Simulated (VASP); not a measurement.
**A VASP study of LaCrGe3 (r2SCAN + U): structure first, properties next**

Aim: relax LaCrGe3 with r2SCAN + U, compute its properties on that cell and hold them against experiment. The steps: full relaxation (r2SCAN + U), second relaxation, single point with fields (r2SCAN + U), bands along the symmetry lines (r2SCAN + U) and density of states (r2SCAN + U). The start is a cell from a database of measured crystal structures.

Calculated with VASP 6.6.1; r2SCAN, DFT+U (Cr d 5 eV), spin-polarised from a ferromagnetic start; plane waves and PAW (La, Cr_pv, Ge_d).

Experimental background.

“Magnetic and structural properties of the intermetallic Ce(1-x)LaxCrGe3 series of compounds” (2021, arxiv:2109.07366) reports for LaCrGe3, hexagonal perovskite, by neutron powder diffraction (arc-melted, annealed polycrystal, 5 K): lattice constant a (a, ferromagnetic state) 6.169 ± 0.001 Å; lattice constant c (c, ferromagnetic state) 5.752 ± 0.001 Å.

“Suppression of ferromagnetism in the LaVxCr1-xGe3 system” (2013, arxiv:1305.7258) reports for LaCrGe3, hexagonal perovskite type, by SQUID magnetization (flux-grown single crystal, 2 K): moment of Cr (saturated moment per Cr, H parallel to c, extrapolated to H=0) about 1.25 μB [saturated moment per Cr from linear extrapolation of high-field magnetization to H=0].

## 1. The structure

Before any relaxation, the start is as follows. The structure is hexagonal, space group P6_3/mmc (No. 194). The conventional cell has a = 6.200 Å, b = 6.200 Å, c = 5.766 Å, α = 90.00°, β = 90.00°, γ = 120.00°. Nearest to La lie 12 Ge at 3.11 to 3.25 Å. Cr has 6 Ge at 2.53 Å nearest. Nearest to Ge lie 2 Cr at 2.53 Å and 2 Ge at 2.60 Å and 4 La at 3.11 to 3.25 Å. Farther neighbours are not listed.

## 2. Full relaxation (r2SCAN + U)

Properties are meant for the cell that this level of theory prefers, so cell and atoms are relaxed first (ISIF = 3) until forces and stress are small; EDIFFG sets the threshold. r2SCAN adds the kinetic-energy density, costs more than a GGA and is run with LASPH. A Hubbard U penalises fractional filling of the localised shell, which semilocal functionals favour.

Contents of INCAR:

```
SYSTEM = LaCrGe3
PREC = Accurate
ENCUT = 410
EDIFF = 1E-06
NELM = 150
ISMEAR = 0
SIGMA = 0.05
LREAL = .FALSE.
ALGO = Normal
METAGGA = R2SCAN
LASPH = .TRUE.
NBANDS = 89
ISPIN = 2
MAGMOM = 0 0 3 3 0 0 0 0 0 0
LDAU = .TRUE.
LDAUTYPE = 2
LDAUL = -1 2 -1
LDAUU = 0 5 0
LDAUJ = 0 0 0
LDAUPRINT = 1
LMAXMIX = 6
AMIX = 0.2
BMIX = 1E-04
AMIX_MAG = 0.8
BMIX_MAG = 1E-04
LORBIT = 11
LWAVE = .FALSE.
LCHARG = .FALSE.
KPAR = 8
IBRION = 2
NSW = 60
ISIF = 3
EDIFFG = -0.01
```

Contents of POSCAR:

```
LaCrGe3
1.0
    6.2004000000      0.0000000000      0.0000000000
   -3.1002000000      5.3697039136      0.0000000000
    0.0000000000      0.0000000000      5.7660000000
La Cr Ge
2 2 6
Direct
    0.3333333333      0.6666666667      0.7500000000
    0.6666666667      0.3333333333      0.2500000000
    0.0000000000      0.0000000000      0.0000000000
    0.0000000000      0.0000000000      0.5000000000
    0.1933500000      0.3867000000      0.2500000000
    0.8066500000      0.1933500000      0.7500000000
    0.6133000000      0.8066500000      0.2500000000
    0.8066500000      0.6133000000      0.7500000000
    0.1933500000      0.8066500000      0.2500000000
    0.3867000000      0.1933500000      0.7500000000
```

Contents of KPOINTS:

```
Automatic mesh
0
Gamma
4 4 4
0 0 0
```

The projector-augmented-wave data sets are La, Cr_pv and Ge_d (PBE family, release 64).

The run is started by

```console
$ mpirun -np 8 vasp_std
```

Log:

```text
[banner, memory and clock lines left out]
running    8 mpi-ranks, on    1 nodes
 distrk:  each k-point on    1 cores,    8 groups
 distr:  one band on    1 cores,    1 groups

 POSCAR found type information on POSCAR LaCrGe
 POSCAR found :  3 types and      10 ions
|                                                                             |
|           W    W    AA    RRRRR   N    N  II  N    N   GGGG   !!!           |
|           W    W   A  A   R    R  NN   N  II  NN   N  G    G  !!!           |
|           W    W  A    A  R    R  N N  N  II  N N  N  G       !!!           |
|           W WW W  AAAAAA  RRRRR   N  N N  II  N  N N  G  GGG   !            |
|           WW  WW  A    A  R   R   N   NN  II  N   NN  G    G                |
|           W    W  A    A  R    R  N    N  II  N    N   GGGG   !!!           |
|                                                                             |
|     For optimal performance we recommend to set                             |
|       NCORE = 2 up to number-of-cores-per-socket                            |
|     NCORE specifies how many cores store one orbital (NPAR=cpu/NCORE).      |
|     This setting can greatly improve the performance of VASP for DFT.       |
|     The default, NCORE=1 might be grossly inefficient on modern             |
|     multi-core architectures or massively parallel machines. Do your        |
|     Unfortunately you need to use the default for GW and RPA                |
|     calculations (for HF NCORE is supported but not extensively tested      |
|     yet).                                                                   |
|                                                                             |

|                                                                             |
|               ----> ADVICE to this user running VASP <----                  |
|                                                                             |
|     You enforced a specific xc type in the INCAR file but a different       |
|     [... a line on the potential file left out ...]
|     I HOPE YOU KNOW WHAT YOU ARE DOING!                                     |
|                                                                             |

 LDA part: xc-table for (None), standard interpolation
 POSCAR, INCAR and KPOINTS ok, starting setup
 FFT: planning ... GRIDC
 FFT: planning ... GRID_SOFT
 FFT: planning ... GRID
 WAVECAR not read
 entering main loop
       N       E                     dE             d eps       ncg     rms          rms(c)
DAV:   1     0.156035195464E+04    0.15604E+04   -0.44473E+04  5056   0.319E+03
DAV:   2     0.281116587649E+03   -0.12792E+04   -0.11556E+04  4272   0.900E+02
DAV:   3    -0.125189207513E+03   -0.40631E+03   -0.37462E+03  4280   0.278E+02
DAV:   4    -0.185982209847E+03   -0.60793E+02   -0.57608E+02  5845   0.107E+02
DAV:   5    -0.190549333548E+03   -0.45671E+01   -0.44815E+01  7016   0.320E+01    0.266E+01
DAV:   6    -0.174571366837E+03    0.15978E+02   -0.90426E+01  6063   0.336E+01    0.271E+01
DAV:   7    -0.167867465020E+03    0.67039E+01   -0.32732E+01  6999   0.232E+01    0.107E+01
DAV:   8    -0.169689967656E+03   -0.18225E+01   -0.70642E+00  7191   0.703E+00    0.909E+00
DAV:   9    -0.170908053016E+03   -0.12181E+01   -0.23901E+00  5975   0.472E+00    0.587E+00
DAV:  10    -0.170918549785E+03   -0.10497E-01   -0.21258E+00  6191   0.384E+00    0.405E+00
DAV:  11    -0.170962457579E+03   -0.43908E-01   -0.38172E-01  5654   0.285E+00    0.220E+00
DAV:  12    -0.171060867984E+03   -0.98410E-01   -0.32700E-01  6192   0.187E+00    0.129E+00
DAV:  13    -0.171050477205E+03    0.10391E-01   -0.70987E-02  6183   0.126E+00    0.603E-01
DAV:  14    -0.171050612342E+03   -0.13514E-03   -0.27286E-02  6584   0.537E-01    0.319E-01
DAV:  15    -0.171051660947E+03   -0.10486E-02   -0.18214E-02  7032   0.387E-01    0.216E-01
DAV:  16    -0.171051283798E+03    0.37715E-03   -0.11805E-02  7184   0.287E-01    0.189E-01
DAV:  17    -0.171051533238E+03   -0.24944E-03   -0.18183E-03  6816   0.127E-01    0.123E-01
DAV:  18    -0.171052455567E+03   -0.92233E-03   -0.39662E-03  6831   0.147E-01    0.116E-01
DAV:  19    -0.171052178168E+03    0.27740E-03   -0.81943E-04  6696   0.681E-02    0.806E-02
DAV:  20    -0.171051749107E+03    0.42906E-03   -0.24452E-04  6144   0.535E-02    0.368E-02
DAV:  21    -0.171051588263E+03    0.16084E-03   -0.60413E-05  6312   0.272E-02    0.165E-02
DAV:  22    -0.171051531966E+03    0.56297E-04   -0.67223E-06  5632   0.112E-02    0.959E-03
DAV:  23    -0.171051541421E+03   -0.94554E-05   -0.20579E-06  4456   0.748E-03    0.737E-03
DAV:  24    -0.171051505696E+03    0.35726E-04   -0.12226E-06  3496   0.590E-03    0.322E-03
DAV:  25    -0.171051487262E+03    0.18434E-04   -0.68306E-07  3400   0.409E-03    0.188E-03
DAV:  26    -0.171051477207E+03    0.10055E-04   -0.23037E-07  3048   0.341E-03    0.109E-03
DAV:  27    -0.171051464492E+03    0.12715E-04   -0.28228E-07  3040   0.324E-03    0.523E-04
DAV:  28    -0.171051465099E+03   -0.60745E-06   -0.17446E-07  3016   0.313E-03
   1 F= -.17105147E+03 E0= -.17104897E+03  d E =-.171051E+03  mag=     5.7381
 curvature:   0.00 expect dE= 0.000E+00 dE for cont linesearch  0.000E+00
 trial: gam= 0.00000 g(F)=  0.473E+00 g(S)=  0.141E+01 ort = 0.000E+00 (trialstep = 0.100E+01)
 search vector abs. value=  0.188E+01
 bond charge predicted
       N       E                     dE             d eps       ncg     rms          rms(c)
DAV:   1    -0.200704614479E+03   -0.29653E+02   -0.64454E+02  5366   0.222E+02    0.104E+03
DAV:   2    -0.182701679770E+03    0.18003E+02   -0.98466E+01  6032   0.649E+01    0.606E+02
DAV:   3    -0.179347703956E+03    0.33540E+01   -0.15909E+01  6022   0.258E+01    0.313E+02
DAV:   4    -0.175684063914E+03    0.36636E+01   -0.48879E+00  6175   0.133E+01    0.145E+02
DAV:   5    -0.174536618921E+03    0.11474E+01   -0.11232E+00  6280   0.639E+00    0.127E+02
DAV:   6    -0.172153232528E+03    0.23834E+01   -0.42749E+00  6255   0.116E+01    0.502E+01
DAV:   7    -0.171802968185E+03    0.35026E+00   -0.18904E+00  6093   0.644E+00    0.128E+01
DAV:   8    -0.171804185281E+03   -0.12171E-02   -0.27510E-01  6490   0.286E+00    0.123E+01
DAV:   9    -0.171797979575E+03    0.62057E-02   -0.39408E-02  7014   0.106E+00    0.766E+00
DAV:  10    -0.171804332818E+03   -0.63532E-02   -0.36478E-02  6381   0.131E+00    0.605E-01
DAV:  11    -0.171804305201E+03    0.27617E-04   -0.62839E-03  7039   0.392E-01    0.393E-01
DAV:  12    -0.171804575759E+03   -0.27056E-03   -0.22628E-03  7919   0.155E-01    0.255E-01
DAV:  13    -0.171804151796E+03    0.42396E-03   -0.62313E-04  7038   0.154E-01    0.657E-02
DAV:  14    -0.171804545637E+03   -0.39384E-03   -0.34801E-03  6407   0.168E-01    0.137E-01
DAV:  15    -0.171804046821E+03    0.49882E-03   -0.25505E-03  6517   0.121E-01    0.136E-01
DAV:  16    -0.171803983191E+03    0.63631E-04   -0.52175E-04  6198   0.448E-02    0.146E-01
DAV:  17    -0.171803748362E+03    0.23483E-03   -0.85330E-04  6407   0.670E-02    0.136E-01
DAV:  18    -0.171803707072E+03    0.41290E-04   -0.12717E-04  5997   0.219E-02    0.135E-01
DAV:  19    -0.171803774866E+03   -0.67795E-04   -0.10740E-05  4915   0.129E-02    0.124E-01
DAV:  20    -0.171803658449E+03    0.11642E-03   -0.98576E-03  6116   0.214E-01    0.475E-02
DAV:  21    -0.171803927172E+03   -0.26872E-03   -0.99402E-04  6030   0.757E-02    0.212E-02
DAV:  22    -0.171889095354E+03   -0.85168E-01   -0.71868E-01  5884   0.160E+00    0.847E-01
DAV:  23    -0.171838190662E+03    0.50905E-01   -0.96643E-02  6202   0.671E-01    0.616E-01
DAV:  24    -0.171803211556E+03    0.34979E-01   -0.16985E-01  6060   0.722E-01    0.201E-01
DAV:  25    -0.171803361193E+03   -0.14964E-03   -0.47237E-02  6820   0.282E-01    0.309E-02
DAV:  26    -0.171803960788E+03   -0.59959E-03   -0.12446E-03  5950   0.932E-02    0.172E-02
DAV:  27    -0.171803746829E+03    0.21396E-03   -0.17289E-04  6109   0.295E-02    0.210E-02
DAV:  28    -0.171803869432E+03   -0.12260E-03   -0.20612E-05  5614   0.143E-02    0.146E-02
DAV:  29    -0.171803855476E+03    0.13956E-04   -0.14172E-06  4469   0.551E-03    0.127E-02
DAV:  30    -0.171803839874E+03    0.15602E-04   -0.27237E-07  3064   0.306E-03    0.131E-02
DAV:  31    -0.171803892802E+03   -0.52928E-04   -0.29302E-06  4261   0.461E-03    0.110E-02
DAV:  32    -0.171803909609E+03   -0.16808E-04   -0.14239E-06  3325   0.353E-03    0.104E-02
DAV:  33    -0.171803896112E+03    0.13497E-04   -0.20551E-07  2877   0.269E-03    0.100E-02
DAV:  34    -0.171803882356E+03    0.13756E-04   -0.18909E-07  2918   0.240E-03    0.958E-03
DAV:  35    -0.171803884336E+03   -0.19803E-05   -0.39815E-07  3145   0.269E-03    0.844E-03
DAV:  36    -0.171803918556E+03   -0.34220E-04   -0.57403E-06  5015   0.561E-03    0.673E-03
DAV:  37    -0.171803943320E+03   -0.24764E-04   -0.43557E-06  4715   0.472E-03    0.489E-03
DAV:  38    -0.171803959623E+03   -0.16302E-04   -0.22883E-06  4226   0.349E-03    0.401E-03
DAV:  39    -0.171803955047E+03    0.45758E-05   -0.22725E-07  2991   0.230E-03    0.340E-03
DAV:  40    -0.171803950915E+03    0.41324E-05   -0.20612E-07  2942   0.183E-03    0.299E-03
DAV:  41    -0.171803952525E+03   -0.16107E-05   -0.20985E-07  2833   0.218E-03    0.263E-03
DAV:  42    -0.171803954644E+03   -0.21187E-05   -0.15276E-07  2662   0.205E-03    0.267E-03
DAV:  43    -0.171803955506E+03   -0.86218E-06   -0.11568E-07  2598   0.153E-03
   2 F= -.17180396E+03 E0= -.17180063E+03  d E =-.752490E+00  mag=     6.8542
[... from here on, the cycles between the ionic steps are left out ...]
   3 F= -.17181087E+03 E0= -.17180739E+03  d E =-.759403E+00  mag=     6.6645
   4 F= -.17191378E+03 E0= -.17191006E+03  d E =-.102912E+00  mag=     6.8211
   5 F= -.17191635E+03 E0= -.17191289E+03  d E =-.105480E+00  mag=     6.8033
   6 F= -.17191631E+03 E0= -.17191290E+03  d E =-.105446E+00  mag=     6.8007
   7 F= -.17191673E+03 E0= -.17191324E+03  d E =-.417746E-03  mag=     6.8062
   8 F= -.17191683E+03 E0= -.17191330E+03  d E =-.512721E-03  mag=     6.8086
   9 F= -.17191690E+03 E0= -.17191329E+03  d E =-.580551E-03  mag=     6.8133
  10 F= -.17191690E+03 E0= -.17191332E+03  d E =-.586189E-03  mag=     6.8119
 curvature:  -0.93 expect dE=-0.990E-04 dE for cont linesearch -0.531E-11
 trial: gam= 0.04678 g(F)=  0.760E-04 g(S)=  0.305E-04 ort = 0.542E-07 (trialstep = 0.114E+01)
 search vector abs. value=  0.108E-03
 bond charge predicted
       N       E                     dE             d eps       ncg     rms          rms(c)
DAV:   1    -0.171917190574E+03   -0.29025E-03   -0.26149E-02  5025   0.812E-01    0.116E-01
DAV:   2    -0.171917192040E+03   -0.14664E-05   -0.12516E-03  5856   0.279E-01    0.899E-02
DAV:   3    -0.171916965169E+03    0.22687E-03   -0.14632E-04  6395   0.810E-02    0.500E-02
DAV:   4    -0.171916883680E+03    0.81488E-04   -0.10000E-04  6200   0.486E-02    0.232E-02
DAV:   5    -0.171916908788E+03   -0.25108E-04   -0.29585E-05  5615   0.261E-02    0.163E-02
DAV:   6    -0.171916913746E+03   -0.49580E-05   -0.32064E-06  4277   0.106E-02    0.132E-02
DAV:   7    -0.171916915764E+03   -0.20176E-05   -0.11247E-06  3240   0.867E-03    0.426E-03
DAV:   8    -0.171916915942E+03   -0.17764E-06   -0.69143E-07  2733   0.558E-03
  11 F= -.17191692E+03 E0= -.17191326E+03  d E =-.152680E-04  mag=     6.8193
 trial-energy change:   -0.000015  1 .order   -0.000060   -0.000121    0.000001
 step:   1.1305(harm=  1.1305)  dis= 0.00083  next Energy=  -171.916961 (dE=-0.602E-04)
 reached required accuracy - stopping structural energy minimisation
```

The job ended after 72 min (8 MPI ranks of AMD EPYC 7R43, shared host; peak memory 4.3 GiB).

Lines that name or quote the potential files are left out of all logs, and their timing lines are given in words.

[end of part 1 of 6]

[Lines on the potential files, build, host, timing and source positions are cut from VASP's logs without a mark.]

[Logs are printed without paths, hosts, clocks, repeated set-up lines and the standing remarks that a program may print on its own settings, such as how far it seeks lower states.]

[Hosts, paths, dates, database ids (printed as entryN), source tags and the programs' standing remarks are cut or masked in the printed files.]

[A measured line is paired with the nearest computed mode of its activity, which favours agreement.]

[In band tables of VASP the shares of atoms and orbitals are scaled to a sum of 1 inside the atoms' spheres.]
